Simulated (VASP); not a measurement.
# Hf, self-consistent run: which settings are enough?

Hf, P-3m1 (no. 164), 2 atoms in the cell. LDA; PAW potentials Hf_pv (LDA set). VASP 6.6.1. The cell is changed on purpose: last atom moved by 0.08 Å along z, cell strained by +1.5% along z.

Wanted: energy within 2 meV/atom; forces within 0.01 eV/Å; stress within 0.2 GPa.

What the run is for: all; Accuracy asked: standard.

POSCAR:
```
Hf
1.0
    3.1967000000      0.0000000000      0.0000000000
   -1.5983500000      2.7684234083      0.0000000000
    0.0000000000      0.0000000000      5.1336670000
Hf
2
Direct
    0.6666666700      0.3333333300      0.7500000000
    0.3333333300      0.6666666700      0.2658171500
```

The series start from Plane-wave cutoff (eV): 290; Smearing width (eV): 0.1; k-point mesh: 13 × 13 × 7; Precision mode (PREC): Accurate; Electronic threshold (eV): 1e-6; Bands in all (NBANDS): 20; Electronic algorithm: ALGO=Normal; Support grid and gradient cutoff: ADDGRID=False GGA_COMPAT=False; Delay and inner steps: defaults. Each series keeps the choices made before it, and each single choice may use up half of a tolerance.

## Plane-wave cutoff (eV)

| Plane-wave cutoff (eV) | Energy less reference (meV/atom) | Forces, largest deviation (eV/Å) | Stress, largest deviation (GPa) | SCF iterations | Time (s) |
|---|---|---|---|---|---|
| 180 | 47.3 | 0.008 | 7.63 | 13 | 14 |
| 220 | 8.9 | 0.011 | 0.98 | 13 | 16 |
| 250 | 3.1 | 0.005 | 0.58 | 11 | 15 |
| 290 | 1.8 | 0.003 | 0.37 | 11 | 25 |
| 330 | 0.9 | 0.003 | 0.16 | 11 | 25 |
| 380 | 0.6 | 0.000 | 0.08 | 11 | 33 |
| 460 | 0.0 | 0.000 | 0.04 | 11 | 38 |
| 580 (reference) | 0.0 | 0.000 | 0.00 | 11 | 58 |

Chosen: 380, the loosest value from which every tighter one stays within half of the tolerance.

## Smearing width (eV)

| Smearing width (eV) | Energy less reference (meV/atom) | Forces, largest deviation (eV/Å) | Stress, largest deviation (GPa) | SCF iterations | Time (s) |
|---|---|---|---|---|---|
| 0.4 | 0.2 | 0.019 | 0.20 | 11 | 34 |
| 0.3 | 0.0 | 0.017 | 0.14 | 11 | 33 |
| 0.2 | -0.4 | 0.013 | 0.12 | 11 | 29 |
| 0.15 | -0.2 | 0.007 | 0.14 | 11 | 29 |
| 0.1 | 0.0 | 0.000 | 0.12 | 11 | 33 |
| 0.05 (reference) | 0.0 | 0.000 | 0.00 | 11 | 29 |

Chosen: 0.05; the next looser run already misses, so convergence isn't shown beyond this value.

## k-point mesh

| k-point mesh | Energy less reference (meV/atom) | Forces, largest deviation (eV/Å) | Stress, largest deviation (GPa) | SCF iterations | Time (s) |
|---|---|---|---|---|---|
| 4 × 4 × 3 | 38.1 | 0.103 | 2.86 | 12 | 4.7 |
| 6 × 6 × 3 | 29.1 | 0.004 | 1.48 | 11 | 6.2 |
| 7 × 7 × 4 | -0.5 | 0.022 | 1.15 | 11 | 8.2 |
| 9 × 9 × 5 | -0.9 | 0.003 | 0.19 | 11 | 12 |
| 11 × 11 × 6 | 1.7 | 0.008 | 0.61 | 11 | 19 |
| 13 × 13 × 7 | 1.1 | 0.018 | 0.11 | 11 | 29 |
| 16 × 16 × 9 | 0.3 | 0.006 | 0.27 | 11 | 48 |
| 19 × 19 × 10 (reference) | 0.0 | 0.000 | 0.00 | 11 | 73 |

Chosen: 19 × 19 × 10; the next looser run already misses, so convergence isn't shown beyond this value.

## Precision mode (PREC)

| Precision mode (PREC) | Energy less reference (meV/atom) | Forces, largest deviation (eV/Å) | Stress, largest deviation (GPa) | SCF iterations | Time (s) |
|---|---|---|---|---|---|
| SingleN | -0.4 | 0.005 | 0.02 | 11 | 41 |
| Normal | 0.0 | 0.000 | 0.01 | 11 | 48 |
| Single | 0.0 | 0.001 | 0.02 | 11 | 81 |
| Accurate (reference) | 0.0 | 0.000 | 0.00 | 11 | 73 |

Chosen: SingleN.

## Electronic threshold (eV)

| Electronic threshold (eV) | Energy less reference (meV/atom) | Forces, largest deviation (eV/Å) | Stress, largest deviation (GPa) | SCF iterations | Time (s) |
|---|---|---|---|---|---|
| 0.001 | 0.0 | 0.001 | 0.35 | 9 | 29 |
| 0.0001 | 0.0 | 0.000 | 0.03 | 10 | 32 |
| 1e-5 | 0.0 | 0.000 | 0.01 | 11 | 38 |
| 1e-6 | 0.0 | 0.000 | 0.02 | 11 | 41 |
| 1e-7 | 0.0 | 0.000 | 0.00 | 12 | 46 |
| 1e-8 (reference) | 0.0 | 0.000 | 0.00 | 13 | 50 |

Chosen: 0.0001.

## Bands in all (NBANDS)

| Bands in all (NBANDS) | Energy less reference (meV/atom) | Forces, largest deviation (eV/Å) | Stress, largest deviation (GPa) | SCF iterations | Time (s) |
|---|---|---|---|---|---|
| 11 | 4.1 | 0.013 | 0.23 | 14 | 27 |
| 12 | 0.0 | 0.000 | 0.02 | 10 | 24 |
| 14 | 0.0 | 0.000 | 0.03 | 10 | 28 |
| 16 | 0.0 | 0.000 | 0.03 | 10 | 30 |
| 20 | 0.0 | 0.000 | 0.03 | 10 | 32 |
| 30 (reference) | 0.0 | 0.000 | 0.00 | 10 | 46 |

Chosen: 12.

## Electronic algorithm

| Electronic algorithm | Energy less reference (meV/atom) | Forces, largest deviation (eV/Å) | Stress, largest deviation (GPa) | SCF iterations | Time (s) |
|---|---|---|---|---|---|
| ALGO=Normal | 0.0 | 0.000 | 0.00 | 10 | 24 |
| ALGO=Fast | 0.0 | 0.002 | 0.20 | 11 | 23 |
| ALGO=VeryFast | 5.4 | 0.011 | 0.22 | 25 | 38 |
| ALGO=All ISEARCH=1 | 0.1 | 0.049 | 0.02 | 14 | 27 |
| ALGO=All ISEARCH=0 | 0.1 | 0.049 | 0.02 | 14 | 26 |
| ALGO=Damped TIME=0.4 | 0.9 | 0.002 | 0.03 | 89 | 99 |
| ALGO=Damped TIME=0.1 | no result | no result | no result | 120 | 128 |

Chosen: ALGO=Normal; no other choice that stays within half of the tolerance saves 30 % of the time.

## Support grid and gradient cutoff

| Support grid and gradient cutoff | Energy less reference (meV/atom) | Forces, largest deviation (eV/Å) | Stress, largest deviation (GPa) | SCF iterations | Time (s) |
|---|---|---|---|---|---|
| ADDGRID=False GGA_COMPAT=False | 0.0 | 0.000 | 0.00 | 10 | 24 |
| ADDGRID=True GGA_COMPAT=False | 0.4 | 0.005 | 0.02 | 10 | 21 |
| ADDGRID=False GGA_COMPAT=True | 0.0 | 0.000 | 0.00 | 10 | 22 |

Chosen: ADDGRID=True GGA_COMPAT=False; it saves 2.8 s, which is within the noise of a shared host, so ADDGRID=False GGA_COMPAT=False would do as well.

## Delay and inner steps

| Delay and inner steps | Energy less reference (meV/atom) | Forces, largest deviation (eV/Å) | Stress, largest deviation (GPa) | SCF iterations | Time (s) |
|---|---|---|---|---|---|
| defaults | 0.0 | 0.000 | 0.00 | 10 | 21 |
| NELMDL=-2 | 0.0 | 0.000 | 0.09 | 8 | 21 |
| NELMDL=-8 | 0.0 | 0.000 | 0.00 | 13 | 28 |
| NELMDL=-12 | 0.0 | 0.000 | 0.00 | 17 | 34 |
| NRMM=2 | 0.0 | 0.003 | 0.01 | 12 | 26 |
| NRMM=6 | 0.0 | 0.000 | 0.00 | 10 | 25 |
| WEIMIN=0.001 | 0.0 | 0.000 | 0.00 | 10 | 27 |

Chosen: defaults.

## All choices together

| Input | Energy less reference (meV/atom) | Forces, largest deviation (eV/Å) | Stress, largest deviation (GPa) | Time (s) |
|---|---|---|---|---|
| the program's defaults (naive) | 7.1 | 0.036 | 1.45 | 3.2 |
| chosen settings | 0.6 | 0.001 | 0.09 | 21 |
| reference settings throughout | 0.0 | 0.000 | 0.00 | 238 |

The chosen settings stay within the tolerance of the reference run, but the reference itself isn't shown to be converged in: Smearing width (eV), k-point mesh.

Values of the reference run: Forces: 0.000, 0.000, 0.174, 0.000, 0.000, -0.174 eV/Å; Stress: -8.229, 0.000, 0.000, 0.000, -8.229, 0.000, 0.000, 0.000, -10.063 GPa.

## The input

INCAR:
```
SYSTEM = Hf
ADDGRID = .True. ; ALGO = Normal
EDIFF = 1E-4 ; ENCUT = 380
GGA = CA ; GGA_COMPAT = .False.
ISIF = 2 ; ISMEAR = 1
LASPH = .True. ; LCHARG = .False.
LREAL = .False. ; LWAVE = .False.
NBANDS = 12 ; NELM = 120
PREC = SingleN ; SIGMA = 0.05
```

KPOINTS:
```
Automatic mesh
0
Gamma
  19 19 10
  0 0 0
```

Commands:
```
cat potpaw_LDA.64/Hf_pv/POTCAR > POTCAR
mpirun -np 1 vasp_std > vasp.out
```

The chosen input took VASP 6.6.1 21 s on 1 core (Intel Xeon Platinum 8488C (Sapphire Rapids)), a shared host.

## An input that fails: one k point for a small cell

It runs to its end, but against the starting run it is off by 450.3 meV/atom in the energy, 0.735 eV/Å in the forces, 101.92 GPa in the stress.

k mesh: 13 × 13 × 7 becomes 1 × 1 × 1.

Changed tags against the starting input:
```
- NELM = 120
+ NELM = 79
```
